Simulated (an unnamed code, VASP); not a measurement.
# Cross-check of B2O3 (glassy B2O3) between VASP and the unnamed code

One calculation is typed for both programs; each brings its own data sets. How far apart do they land? Of the first pair: The structure shown is the start of the unnamed-code relaxation below; VASP solves that cell, so the two are compared at the walk's first step.

Method: plane waves, with VASP 6.6.1 beside it; PBE, in the unnamed code.

### Step 1. The structure

The cell holds 100 atoms: 40 B and 60 O. Its edges and angles: a = 9.644 Å, b = 10.286 Å, c = 10.474 Å, α = 91.2°, β = 86.5°, γ = 87.1°. As first built, before any earlier steps moved the atoms or strained the cell (in the runner's words): 100 atoms (40 B, 60 O) placed at random at 1.93 g/cm^3, melted at 3000 K for 20 ps at fixed volume with the Buckingham and Coulomb pair potential of Guillot and Sator (Geochim. Cosmochim. Acta 71, 1249 (2007)) with the boron terms of Wang et al. (J. Non-Cryst. Solids 498, 294 (2018)). Quenched from 3000 K to 300 K at 100 K/ps and fixed volume, held 10 ps at zero pressure.

### Step 2. The unnamed code: relaxation, PBE

The unnamed code runs on its default PAW (the set named soft_2) files.

The two programs are compared at the cell with which this relaxation starts, whose forces are those of its first step.

Input file input.yaml:

```yaml
crystal:
  lattice:
    - [9.6362, 0.25209, 0.30437]
    - [0.25209, 10.28195, -0.11628]
    - [0.30437, -0.11628, 10.46942]
  atoms:
    - { symbol: B, position: [0.5567, 0.44346, 0.67608] }
    - { symbol: B, position: [0.34637, 0.4387, 0.81326] }
    - { symbol: B, position: [0.2998, 0.90858, 0.76524] }
    - { symbol: B, position: [0.25252, 0.67423, 0.78474] }
    - { symbol: B, position: [0.02474, 0.36947, 0.62615] }
    - { symbol: B, position: [0.34707, 0.84967, 0.071] }
    - { symbol: B, position: [0.5837, 0.48336, 0.19672] }
    - { symbol: B, position: [0.77578, 0.39483, 0.55421] }
    - { symbol: B, position: [0.50075, 0.66622, 0.6187] }
    - { symbol: B, position: [0.9453, 0.00148, 0.26616] }
    - { symbol: B, position: [0.07999, 0.5861, 0.18321] }
    - { symbol: B, position: [0.56627, 0.74974, 0.83121] }
    - { symbol: B, position: [0.71378, 0.52971, 0.38622] }
    - { symbol: B, position: [0.24427, 0.2563, 0.59022] }
    - { symbol: B, position: [0.03742, 0.60121, 0.69456] }
    - { symbol: B, position: [0.84344, 0.75707, 0.02981] }
    - { symbol: B, position: [0.97134, 0.16106, 0.1252] }
    - { symbol: B, position: [0.49782, 0.64646, 0.03484] }
    - { symbol: B, position: [0.90711, 0.04082, 0.49844] }
    - { symbol: B, position: [0.77056, 0.75474, 0.44817] }
    - { symbol: B, position: [0.53119, 0.96027, 0.94405] }
    - { symbol: B, position: [0.09518, 0.05551, 0.84556] }
    - { symbol: B, position: [0.37678, 0.37623, 0.42529] }
    - { symbol: B, position: [0.3093, 0.76561, 0.48067] }
    - { symbol: B, position: [0.69205, 0.10148, 0.658] }
    - { symbol: B, position: [0.4316, 0.07968, 0.65316] }
    - { symbol: B, position: [0.55207, 0.02807, 0.26288] }
    - { symbol: B, position: [0.31458, 0.07421, 0.31846] }
    - { symbol: B, position: [0.22263, 0.19665, 0.14646] }
    - { symbol: B, position: [0.87289, 0.77715, 0.65438] }
[... 64 atom lines left out ...]
    - { symbol: O, position: [0.31264, 0.56519, 0.82286] }
    - { symbol: O, position: [0.13162, 0.68259, 0.73197] }
    - { symbol: O, position: [0.47498, 0.28542, 0.3933] }
    - { symbol: O, position: [0.7771, 0.75675, 0.14513] }
    - { symbol: O, position: [0.42288, 0.73541, 0.54134] }
    - { symbol: O, position: [0.98921, 0.50968, 0.13146] }
kpoints:
  mp_grid: { grid: [1, 1, 1] }
hamiltonian:
  xc: pbe
scf:
  occupations: { method: fixed }
output:
  forces: true
  eigenvalues: true
  stress: true
relax:
  f_tol: 0.05
  max_steps: 70
```

Run with:

```
dft run input.yaml --threads 4 --pin off --max-ram 8192MiB --backend cpu --events-out ev --progress --plain --runs-dir out
```

Numbers of over 12 decimals in the logs are rounded to 6 here.

Log:

```text
Warning: output.stress: scf.convergence.dr2_threshold = 1e-7 eV (the SCF's general default) is looser than the 1e-8 eV advised for a printed stress (1e-10 eV for each atom of the cell: 100). What an SCF threshold leaves in a stress goes as its square root, and in the free energy as the threshold itself, and one threshold admits the most on a small cell: [figures from the program's tests cut] Every solve of this run a [...]
Engine: dft, aarch64-unknown-linux-gnu
Pseudopotentials: kind: paw
Pseudopotential: B, paw, valence charge 3, recommended cutoff 420 eV (normal), B.paw
Pseudopotential: O, paw, valence charge 6, recommended cutoff 420 eV (normal), O.paw
Functional definition: PBE
  parameter kappa = 0.804
  parameter beta = 0.066725
  exchange = pbe_x(kappa = kappa, mu = beta*pi^2/3)
  correlation = pbe_c(beta = beta)
Crystal: 100 atoms, lattice volume = 1035.533 Å³
Basis set: ecut = 420 eV, 20235 PW (Γ), exchange–correlation on 144×144×144 points (8 copies of the dense FFT grid, shifted against one another)
Bands: 340, of which v1, the nominal top of the filled ones, is band 240 counted from 1 (239 counted from 0)
Symmetry: 1 space group operations
Space group: P1 (ITA 1), of the structure as read, at distance tolerance 1.0e-4 Å
k-points: 1
Non-local potential: B, projectors of the file, l = 0: 2, l = 1: 2, l = 2: 1
Non-local potential: O, projectors of the file, l = 0: 2, l = 1: 2, l = 2: 1
PAW form: soft (Blöchl's): semilocal exchange-correlation on the pseudo side does not see the compensation charge
PAW one-centre angular grid: B, 110 points (default); XC on 64 Gauss nodes
PAW one-centre angular grid: O, 110 points (default); XC on 64 Gauss nodes
Initial density: superposition of atomic densities (neutral atoms: chi_scale 0, normalization atom), corrected by the library's trained network
Initial wavefunctions: pseudopotential atomic-orbital guess
Functional: x = pbe(κ = 0.804, μ = 0.219515), c = pbe(β = 0.066725)
SCF iter   1: F=—  HF=-40359.726020 eV  |F-HF|=—  |Δ(HF+E_count)|=         —  Δρ=4.31e-3  dr2=1.50e-1  ethr=1.77e-3  ⟨swp⟩=5.0  Hψ=1188  notcnv=0  defer=96
preconditioner: auto → Resta (q_TF=auto, 2.400 Å⁻¹)  ε∞=2.9  [insulator: Δε(μ)=5.849 eV  Ē_g=18.143 eV  n_scr=238 (ndim 8)  ℏωp=25.3 eV  f_vac=0.170  ε∞_Penn≈2.9]
SCF iter   2: F=—  HF=-40359.733208 eV  |F-HF|=—  |Δ(HF+E_count)|=   7.19e-3  Δρ=2.03e-3  dr2=2.76e-2  ethr=3.13e-5  ⟨swp⟩=3.0  Hψ=635  notcnv=0  defer=98
SCF iter   3: F=—  HF=-40359.743425 eV  |F-HF|=—  |Δ(HF+E_count)|=   1.02e-2  Δρ=6.95e-4  dr2=5.15e-3  ethr=5.75e-6  ⟨swp⟩=4.0  Hψ=488  notcnv=0  defer=98
SCF iter   4: F=—  HF=-40359.743860 eV  |F-HF|=—  |Δ(HF+E_count)|=   4.35e-4  Δρ=1.81e-4  dr2=3.43e-4  ethr=1.07e-6  ⟨swp⟩=3.0  Hψ=426  notcnv=0  defer=98
SCF iter   5: F=—  HF=-40359.743930 eV  |F-HF|=—  |Δ(HF+E_count)|=   6.98e-5  Δρ=9.30e-5  dr2=6.72e-5  ethr=7.15e-8  ⟨swp⟩=2.0  Hψ=519  notcnv=0  defer=98
SCF iter   6: F=-40359.743943 eV  HF=-40359.743941 eV  |F-HF|=2.30e-6  |Δ(HF+E_count)|=   1.07e-5  Δρ=2.21e-5  dr2=3.91e-6  ethr=1.30e-8  ⟨swp⟩=21.0  Hψ=2336  notcnv=0
SCF 1 converged in 6 iterations: F = -40359.743943 eV  dr2 = 3.91e-6
  greatest PAW one-centre occupation: 0.872 electrons in one spin orbital (limit 2), on the O atom at site 79 (counted from 0), in its partial waves of l = 0
relax step   1: F+E_penalty+E_count = -40359.74394288 eV  Δ(F+E_penalty+E_count) = +0.000e0 eV  max|allowed force component| = 1.902e0 eV/Å  Δτ_max = 0.0000 Å  (6 SCF iters, dr2 threshold 6.25e-5 eV, accepted)
Initial density: handed on by an earlier stage of this run
Initial wavefunctions: those handed on with the density
iter 1 solved again at ethr=6.48e-4 eV; its pass at ethr=3.10e-3 eV (dr2=3.11e0 eV) is discarded
SCF iter   1: F=—  HF=-40363.861750 eV  |F-HF|=—  |Δ(HF+E_count)|=         —  Δρ=2.28e-2  dr2=3.20e0  ethr=6.48e-4  ⟨swp⟩=1.0  Hψ=1190  notcnv=0  defer=94
preconditioner: auto → Resta (q_TF=auto, 2.400 Å⁻¹)  ε∞=3.0  [insulator: Δε(μ)=5.770 eV  Ē_g=17.851 eV  n_scr=238 (ndim 8)  ℏωp=25.3 eV  f_vac=0.159  ε∞_Penn≈3.0]
[...]
--- Relaxed structure (19 steps of the walk, 18 accepted, 0 SCFs on fresh bases) ---
  F+E_penalty+E_count = -40365.50074182 eV   max|allowed force component| = 2.169e-2 eV/Å
  atoms:
    - { symbol: B, position: [0.589263, 0.443097, 0.664939] }
    - { symbol: B, position: [0.369231, 0.426261, 0.808455] }
    - { symbol: B, position: [0.293075, 0.907389, 0.784453] }
    - { symbol: B, position: [0.249062, 0.663443, 0.793871] }
    - { symbol: B, position: [0.028721, 0.356055, 0.637710] }
    - { symbol: B, position: [0.340038, 0.863685, 0.077616] }
    - { symbol: B, position: [0.572697, 0.475681, 0.191652] }
    - { symbol: B, position: [0.804126, 0.384065, 0.529856] }
    - { symbol: B, position: [0.519118, 0.672161, 0.612680] }
    - { symbol: B, position: [0.952787, -0.00377632, 0.279540] }
    - { symbol: B, position: [0.083884, 0.576386, 0.185484] }
    - { symbol: B, position: [0.573297, 0.755771, 0.837346] }
    - { symbol: B, position: [0.740166, 0.520270, 0.359221] }
    - { symbol: B, position: [0.247169, 0.245490, 0.597527] }
    - { symbol: B, position: [0.024672, 0.588395, 0.709322] }
    - { symbol: B, position: [0.859145, 0.761930, 0.021588] }
    - { symbol: B, position: [0.953440, 0.188230, 0.149403] }
    - { symbol: B, position: [0.487625, 0.646586, 0.035733] }
    - { symbol: B, position: [0.900916, 0.040681, 0.511051] }
    - { symbol: B, position: [0.785638, 0.746665, 0.430024] }
    - { symbol: B, position: [0.536222, 0.972096, 0.960574] }
    - { symbol: B, position: [0.081877, 0.073088, 0.858305] }
    - { symbol: B, position: [0.383948, 0.376883, 0.441702] }
    - { symbol: B, position: [0.316142, 0.771016, 0.476683] }
[...]
- { symbol: B, position: [0.703319, 0.828060, 0.219905] }
    - { symbol: B, position: [0.900966, 0.926316, 0.852962] }
    - { symbol: B, position: [0.651322, 0.162433, 0.881757] }
    - { symbol: B, position: [0.263568, 0.570065, 0.345932] }
    - { symbol: B, position: [0.556450, 0.256660, 0.295512] }
    - { symbol: B, position: [0.114276, 0.822511, 0.191365] }
    - { symbol: B, position: [0.912013, 0.533586, 0.025317] }
    - { symbol: B, position: [0.150066, 0.975903, 0.482051] }
    - { symbol: O, position: [0.161555, 0.518808, 0.276639] }
    - { symbol: O, position: [0.252681, 0.306123, 0.055136] }
    - { symbol: O, position: [0.753051, 0.399039, 0.409404] }
    - { symbol: O, position: [0.330645, 0.136232, 0.596430] }
    - { symbol: O, position: [0.827300, 0.448432, -0.025667] }
    - { symbol: O, position: [0.047156, 0.456507, 0.722099] }
    - { symbol: O, position: [0.603595, 0.875640, 0.885847] }
    - { symbol: O, position: [0.413173, -8.213992231084419e-5, 0.311010] }
    - { symbol: O, position: [0.814604, 0.615468, 0.414932] }
    - { symbol: O, position: [0.819989, 0.812189, 0.538071] }
    - { symbol: O, position: [0.501737, 0.531387, 0.097285] }
    - { symbol: O, position: [0.315449, 0.776243, 0.815654] }
    - { symbol: O, position: [0.107565, 0.698703, 0.145449] }
    - { symbol: O, position: [0.373658, 0.488846, 0.373998] }
    - { symbol: O, position: [0.112499, 0.243719, 0.645254] }
    - { symbol: O, position: [0.401923, 0.962010, 0.013747] }
    - { symbol: O, position: [0.594033, 0.089957, 0.977731] }
    - { symbol: O, position: [0.570393, 0.344020, 0.200999] }
    - { symbol: O, position: [0.622180, 0.130547, 0.759924] }
    - { symbol: O, position: [0.610129, 0.132448, 0.267451] }
    - { symbol: O, position: [0.655695, 0.550862, 0.262968] }
    - { symbol: O, position: [0.556765, 0.653572, 0.918297] }
    - { symbol: O, position: [0.849262, 0.249036, 0.090291] }
    - { symbol: O, position: [0.609957, 0.919861, 0.181028] }
[...]
- { symbol: O, position: [0.026077, 0.989643, 0.550918] }
    - { symbol: O, position: [0.063696, 0.248299, 0.197631] }
    - { symbol: O, position: [0.310483, 0.548982, 0.831097] }
    - { symbol: O, position: [0.127857, 0.672720, 0.732485] }
    - { symbol: O, position: [0.487129, 0.283431, 0.413385] }
    - { symbol: O, position: [0.783493, 0.748673, 0.135387] }
    - { symbol: O, position: [0.436492, 0.738667, 0.532428] }
    - { symbol: O, position: [0.989335, 0.503193, 0.127708] }
```

The job ended after 4.1 min (4 threads of Arm Neoverse V1, shared host; peak memory 1.3 GiB).

### Step 3. VASP: single point, PBE, start cell, pair 1

The same cell, functional and mesh now go to VASP, with its own data sets.

Lines of VASP's logs that name or quote its potential files are left out.

Input file INCAR:

```
SYSTEM = B2O3
PREC = Accurate
ENCUT = 520
EDIFF = 1E-06
NELM = 120
ISMEAR = 0
SIGMA = 0.01
LREAL = Auto
ALGO = Normal
GGA = PE
NBANDS = 312
LORBIT = 11
LWAVE = .FALSE.
LCHARG = .FALSE.
ISIF = 2
LASPH = .TRUE.
GGA_COMPAT = .FALSE.
EFERMI = MIDGAP
NCORE = 2
```

Input file POSCAR:

```
B2O3
1.0
    9.6362000000      0.2520900000      0.3043700000
    0.2520900000     10.2819500000     -0.1162800000
    0.3043700000     -0.1162800000     10.4694200000
B O
40 60
Direct
    0.5566955676      0.4434642011      0.6760760947
    0.3463685273      0.4386959798      0.8132625666
    0.2998007274      0.9085830147      0.7652381589
    0.2525251932      0.6742291209      0.7847367160
    0.0247378498      0.3694700534      0.6261504953
    0.3470657957      0.8496699989      0.0710032849
    0.5837023926      0.4833644458      0.1967199826
    0.7757811881      0.3948256096      0.5542127264
    0.5007512278      0.6662168484      0.6187022819
    0.9453015437      0.0014830000      0.2661609729
    0.0799886490      0.5860988775      0.1832102860
    0.5662710663      0.7497412690      0.8312135716
    0.7137782361      0.5297121443      0.3862240933
    0.2442710369      0.2562988940      0.5902192920
    0.0374149369      0.6012119578      0.6945581457
    0.8434420914      0.7570687674      0.0298119177
    0.9713363519      0.1610583786      0.1252010353
    0.4978238530      0.6464585708      0.0348393279
    0.9071107842      0.0408176198      0.4984372547
    0.7705555693      0.7547366379      0.4481744717
    0.5311931954      0.9602717307      0.9440524044
    0.0951770444      0.0555077705      0.8455564307
    0.3767781917      0.3762293166      0.4252927064
    0.3093019605      0.7656058326      0.4806744221
    0.6920510114      0.1014839508      0.6579983406
    0.4316029009      0.0796781327      0.6531592006
    0.5520651877      0.0280684027      0.2628829212
    0.3145807428      0.0742104119      0.3184589257
    0.2226345294      0.1966461509      0.1464553665
    0.8728870001      0.7771527101      0.6543807299
[... 64 atom lines left out ...]
    0.3126405817      0.5651912859      0.8228595308
    0.1316220619      0.6825877345      0.7319707773
    0.4749838527      0.2854219473      0.3932995361
    0.7770963777      0.7567511971      0.1451341340
    0.4228786636      0.7354094678      0.5413386638
    0.9892076589      0.5096811873      0.1314571957
```

Input file KPOINTS:

```
Automatic mesh
0
Gamma
1 1 1
0 0 0
```

The projector-augmented-wave data sets are B and O (PBE family, release 64).

Run with:

```
mpirun -np 8 vasp_gam
```

Log:

```text
[banner, memory and clock lines left out]
running    8 mpi-ranks, on    1 nodes
[...]
LDA part: xc-table for (Slater+PW92), standard interpolation
 POSCAR, INCAR and KPOINTS ok, starting setup
[...]
entering main loop
       N       E                     dE             d eps       ncg     rms          rms(c)
DAV:   1     0.445233221553E+04    0.44523E+04   -0.30071E+05   640   0.154E+03
DAV:   2    -0.516473135425E+03   -0.49688E+04   -0.47594E+04   752   0.402E+02
DAV:   3    -0.872160846811E+03   -0.35569E+03   -0.35229E+03   720   0.112E+02
DAV:   4    -0.878390945772E+03   -0.62301E+01   -0.62101E+01   720   0.160E+01
[...]
DAV:  16    -0.791770569777E+03   -0.82758E-05   -0.14098E-04   720   0.310E-02    0.176E-02
DAV:  17    -0.791770566208E+03    0.35694E-05   -0.16651E-05   704   0.124E-02    0.723E-03
DAV:  18    -0.791770566276E+03   -0.68070E-07   -0.45130E-06   656   0.571E-03
   1 F= -.79177057E+03 E0= -.79177057E+03  d E =0.000000E+00
```

From OUTCAR (step 3):

```text
  FREE ENERGIE OF THE ION-ELECTRON SYSTEM (eV)
  ---------------------------------------------------
  free  energy   TOTEN  =      -791.7705662761 eV

  energy  without entropy=     -791.7705662761  energy(sigma->0) =     -791.77056628
```

The run ends at a pressure of 21.58 GPa, with forces up to 2.4 eV/Å.

(Part 1 of 2 ends here.)

[Lines on the potential files, build, host, timing and source positions are cut from VASP's logs without a mark.]

[Logs are printed without paths, hosts, clocks, repeated set-up lines and the standing remarks that a program may print on its own settings, such as how far it seeks lower states.]

[Hosts, paths, dates, database ids (printed as entryN), source tags and the programs' standing remarks are cut or masked in the printed files.]

[VASP runs that did not converge can be left out without a line of their own.]
